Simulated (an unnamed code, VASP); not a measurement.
# Cross-check of InSe between VASP and the unnamed code, part 2 of 2

Wanted: the spread between two codes on one cell, functional and k mesh. Of the first pair: The structure shown is the start of the unnamed-code relaxation below; VASP solves that cell, so the two are compared at the walk's first step.

VASP 6.6.1 and the unnamed code.

So far: Starting point; the unnamed code: relaxation, PBEsol with D3(BJ); VASP: single point, PBEsol with D3(BJ), start cell, pair 1.

**3. VASP: single point, PBEsol with D3(BJ), start cell, pair 1 (continued)**

Level of this step: PBEsol with D3(BJ); plane waves and PAW (Se, In_d) (VASP).

Numbers of over 12 decimals in the logs are rounded to 6 here.

OUTCAR, selected parts (step 3):

```text
ion  position               nearest neighbor table
   1  0.385  0.385  0.385-   3 2.65   3 2.65   3 2.65
   2  0.170  0.170  0.170-   4 2.65   4 2.65   4 2.65
   3  0.000  0.000  0.000-   1 2.65   1 2.65   1 2.65   4 2.79
   4  0.888  0.888  0.888-   2 2.65   2 2.65   2 2.65   3 2.79

  LATTYP: Found a trigonal (rhomboedric) cell.
 ALAT       =     8.6085246166
 COS(alpha) =     0.8909010817

 Subroutine GETGRP returns: Found  6 space group operations
 (whereof  6 operations were pure point group operations)

The static configuration has the point symmetry C_3v.

 Found    189 irreducible k-points:

   k-points           NKPTS =    189   k-points in BZ     NKDIM =    189   number of bands    NBANDS=     25

   dimension x,y,z NGX =    56 NGY =   56 NGZ =   56
   dimension x,y,z NGXF=   112 NGYF=  112 NGZF=  112

   ENCUT  =  400.0 eV  29.40 Ry    5.42 a.u.  14.04 14.04 14.04*2*pi/ulx,y,z

   NELECT =      38.0000    total number of electrons

 k-points in reciprocal lattice and weights: Automatic mesh
   0.00000000  0.00000000  0.00000000       0.001
   0.08333333  0.00000000 -0.00000000       0.003
   0.16666667  0.00000000 -0.00000000       0.003
   0.25000000  0.00000000  0.00000000       0.003
   0.33333333  0.00000000  0.00000000       0.003
   0.41666667  0.00000000  0.00000000       0.003
   0.50000000  0.00000000  0.00000000       0.002
   0.08333333  0.08333333  0.00000000       0.003
   0.16666667  0.08333333  0.00000000       0.007
[...]
-0.41666667  0.50000000  0.41666667       0.003
   0.50000000  0.50000000  0.50000000       0.001

 average (electrostatic) potential at core
       1 -53.9740       2 -53.9746       3 -96.9480       4 -96.9469

 E-fermi :   4.2043

 k-point     1 :       0.0000    0.0000    0.0000
  band No.  band energies     occupation
    ...
     15       2.4268      2.00000
     16       2.7132      2.00000
     17       2.7132      2.00000
     18       2.8604      2.00000
     19       2.8604      2.00000
     20       5.7665      0.00000
     21       6.0273      0.00000
     22       8.3227      0.00000
     23       8.3227      0.00000
     24       9.1015      0.00000
    ...

 k-point     2 :       0.0833    0.0000   -0.0000
  band No.  band energies     occupation
    ...
     15       2.0820      2.00000
     16       2.5465      2.00000
     17       2.6185      2.00000
     18       2.7886      2.00000
     19       2.8716      2.00000
     20       5.9232      0.00000
     21       6.4168      0.00000
     22       7.9031      0.00000
     23       8.3913      0.00000
     24       9.0260      0.00000
    ...

 k-point     3 :       0.1667    0.0000   -0.0000
  band No.  band energies     occupation
    ...
     15       1.2892      2.00000
     16       2.2779      2.00000
     17       2.3904      2.00000
     18       2.5913      2.00000
     19       2.9760      2.00000
     20       6.1121      0.00000
     21       6.6716      0.00000
     22       7.6453      0.00000
     23       8.4964      0.00000
     24       8.5442      0.00000
    ...

 Edisp (eV)   -1.16607

  Total      -1.46943    -1.46943    -1.46293     0.00000    -0.00000     0.00000
  in kB     -20.28103   -20.28103   -20.19128     0.00000    -0.00000     0.00000
  external pressure =      -20.25 kB  Pullay stress =        0.00 kB

  energy-cutoff  :      400.00
  volume of cell :      116.08
      direct lattice vectors                 reciprocal lattice vectors
     2.010592000  1.160816000  8.289555000     0.248682975  0.143577203  0.040211240
    -2.010592000  1.160816000  8.289555000    -0.248682975  0.143577203  0.040211240
     0.000000000 -2.321631000  8.289555000     0.000000000 -0.287154406  0.040211257

 POSITION                                       TOTAL-FORCE (eV/Angst)
 -----------------------------------------------------------------------------------
      0.00000      0.00000      9.58564         0.000000     -0.000000     -0.118092
      0.00000     -0.00000      4.22518         0.000000      0.000000      0.116998
      0.00000      0.00000      0.00862         0.000000      0.000000      0.045696
      0.00000      0.00000     22.09091         0.000000     -0.000000     -0.044602
 -----------------------------------------------------------------------------------
    total drift:                                0.000000      0.000550      0.000368

  FREE ENERGIE OF THE ION-ELECTRON SYSTEM (eV)
  ---------------------------------------------------
  free  energy   TOTEN  =       -16.7593511789 eV

  energy  without entropy=      -16.7593511789  energy(sigma->0) =      -16.75935118

 total charge
# of ion       s       p       d       tot
------------------------------------------
    1        1.477   2.315   0.023   3.815
    2        1.476   2.315   0.023   3.815
    3        0.859   0.665   9.883  11.407
    4        0.859   0.666   9.883  11.408
--------------------------------------------------
tot          4.671   5.961  19.813  30.445

[... 3 further parts left out ...]
```

The gap is read on the k-mesh alone, so it is an upper bound where the band edges lie off the mesh. The PAW data sets were made with PBE, which is usual practice but a small mismatch for other functionals.

**4. Side by side**

Known differences besides the potentials themselves: the data sets hold 58 valence electrons in the unnamed code (on its PAW soft_1 files) and 38 in VASP; the cutoff is 420 eV in the unnamed code and 400 eV in VASP; the unnamed code makes its cores anew for this functional, VASP keeps those of its PBE data sets. Total energies have different zeros and are not compared.

Forces (eV/Å; atoms numbered as in POSCAR):

| atom | unnamed code x, y, z | VASP x, y, z |
| --- | --- | --- |
| Se1 | 0.000, 0.000, -0.136 | 0.000, 0.000, -0.118 |
| Se2 | 0.000, 0.000, 0.135 | 0.000, 0.000, 0.117 |
| In3 | 0.000, 0.000, 0.065 | 0.000, 0.000, 0.046 |
| In4 | 0.000, 0.000, -0.063 | 0.000, 0.000, -0.045 |

The forces differ by 11 meV/Å r.m.s., which is 20.8 % of the r.m.s. force of 0.051 eV/Å (both taken over all components).

**5. The unnamed code: relaxation, PBEsol with D3(BJ)**

This run makes the geometry at which the two programs are then compared.

The structure compared here is the end of the unnamed-code relaxation.

This is the run of step 2 again, met here at its other cell.

**6. VASP: single point, PBEsol with D3(BJ), cell relaxed in part, pair 2**

The same cell, functional, mesh and smearing now go to VASP, with its own data sets.

Input file INCAR:

```
SYSTEM = InSe
PREC = Accurate
ENCUT = 500
EDIFF = 1E-06
NELM = 120
ISMEAR = 0
SIGMA = 0.02
LREAL = .FALSE.
ALGO = Normal
GGA = PS
IVDW = 12
NBANDS = 25
LORBIT = 11
LWAVE = .FALSE.
LCHARG = .FALSE.
ISIF = 2
LASPH = .TRUE.
GGA_COMPAT = .FALSE.
EFERMI = MIDGAP
KPAR = 2
```

Input file POSCAR:

```
InSe
1.0
    2.0042260966      1.1571404762      8.3422961563
   -2.0042260966      1.1571404762      8.3422961563
    0.0000000000     -2.3142809530      8.3422961562
Se In
2 2
Direct
    0.3840969485      0.3840969485      0.3840969485
    0.1712422148      0.1712422148      0.1712422148
    0.9997911267      0.9997911267      0.9997911267
    0.8888697101      0.8888697101      0.8888697101
```

Input file KPOINTS:

```
Automatic mesh
0
Gamma
12 12 12
0 0 0
```

PAW data sets: Se and In_d (PBE family, release 64).

Started as:

```sh
> mpirun -np 2 vasp_std
```

Output:

```text
[banner, memory and clock lines left out]
running    2 mpi-ranks, on    1 nodes
[...]
[... a notice as in an earlier step ...]

 LDA part: xc-table for (Slater+PW92), standard interpolation
 POSCAR, INCAR and KPOINTS ok, starting setup
[...]
entering main loop
       N       E                     dE             d eps       ncg     rms          rms(c)
DAV:   1     0.327521215981E+03    0.32752E+03   -0.17116E+04  9450   0.162E+03
DAV:   2     0.215119926257E+02   -0.30601E+03   -0.29950E+03  9624   0.393E+02
DAV:   3    -0.145371297715E+02   -0.36049E+02   -0.35421E+02 12289   0.147E+02
DAV:   4    -0.159958732464E+02   -0.14587E+01   -0.14557E+01 10787   0.318E+01
[...]
DAV:  12    -0.155977222158E+02    0.52008E-05   -0.17102E-05 14688   0.534E-02    0.126E-02
DAV:  13    -0.155977242975E+02   -0.20817E-05   -0.36290E-06  8797   0.119E-02    0.669E-03
DAV:  14    -0.155977247524E+02   -0.45490E-06   -0.15092E-06  7984   0.172E-02
   1 F= -.16763154E+02 E0= -.16763154E+02  d E =-.626306E-29
```

Parts of OUTCAR (step 6):

```text
 Edisp (eV)   -1.16543

  Total      -1.04149    -1.04149    -1.05333     0.00000    -0.00000     0.00000
  in kB     -14.37454   -14.37454   -14.53804     0.00000    -0.00000     0.00000
  external pressure =      -14.43 kB  Pullay stress =        0.00 kB

 POSITION                                       TOTAL-FORCE (eV/Angst)
 -----------------------------------------------------------------------------------
      0.00000     -0.00000      9.61275         0.000000     -0.000000      0.018833
      0.00000     -0.00000      4.28566         0.000000      0.000000     -0.018523
      0.00000     -0.00000     25.02166         0.000000      0.000000     -0.019485
      0.00000     -0.00000     22.24564         0.000000     -0.000000      0.019175
 -----------------------------------------------------------------------------------
    total drift:                                0.000000      0.000000      0.000229

  FREE ENERGIE OF THE ION-ELECTRON SYSTEM (eV)
  ---------------------------------------------------
  free  energy   TOTEN  =       -16.7631539299 eV

  energy  without entropy=      -16.7631539299  energy(sigma->0) =      -16.76315393

[... 1 part as in an earlier step ...]

[... 2 further parts left out ...]
[key lines of the parts left out:]
E-fermi :   4.2186
```

The run ends at a pressure of -1.44 GPa, with forces up to 0.019 eV/Å.

**7. Side by side**

What differs besides the data sets and the points named for the pairs above, as far as they apply: the data sets hold 58 valence electrons in the unnamed code (on its PAW soft_1 files) and 38 in VASP; the cutoff is 420 eV in the unnamed code and 500 eV in VASP; the unnamed code's pressure holds a Pulay correction, VASP's none. Total energies have different zeros and are not compared.

Both answers:

| quantity | unnamed code | VASP | difference |
| --- | --- | --- | --- |
| pressure (GPa) | -1.50 | -1.44 | -0.06 |
| gap on the k mesh (eV) | 0.311 | 0.299 | +0.011 |

The largest component of a force difference here is 19 meV/Å. A gap on the mesh is an upper bound, since the band edges may lie between its points.

**8. Summary of results**

- r.m.s. force difference (single point, PBEsol with D3(BJ), start cell, pair 1): 11 meV/Å
- difference in gap on the k mesh (single point, PBEsol with D3(BJ), cell relaxed in part, pair 2): 0.011 eV
- r.m.s. force difference (single point, PBEsol with D3(BJ), cell relaxed in part, pair 2): 11 meV/Å

What this shows: The r.m.s. force difference is 11 meV/Å (single point, PBEsol with D3(BJ), cell relaxed in part, pair 2), within the 12 meV/Å picked in this series as the mark of a large difference. The data sets hold unlike numbers of valence electrons (58 in the unnamed code and 38 in VASP), so part of the differences may come from the potentials. Such differences can come from data sets, numerical settings and the points named under the comparisons, not from the functional's error against experiment.

[Lines on the potential files, build, host, timing and source positions are cut from VASP's logs without a mark.]

[Logs are printed without paths, hosts, clocks, repeated set-up lines and the standing remarks that a program may print on its own settings, such as how far it seeks lower states.]

[Hosts, paths, dates, database ids (printed as entryN), source tags and the programs' standing remarks are cut or masked in the printed files.]

[VASP runs that did not converge can be left out without a line of their own.]
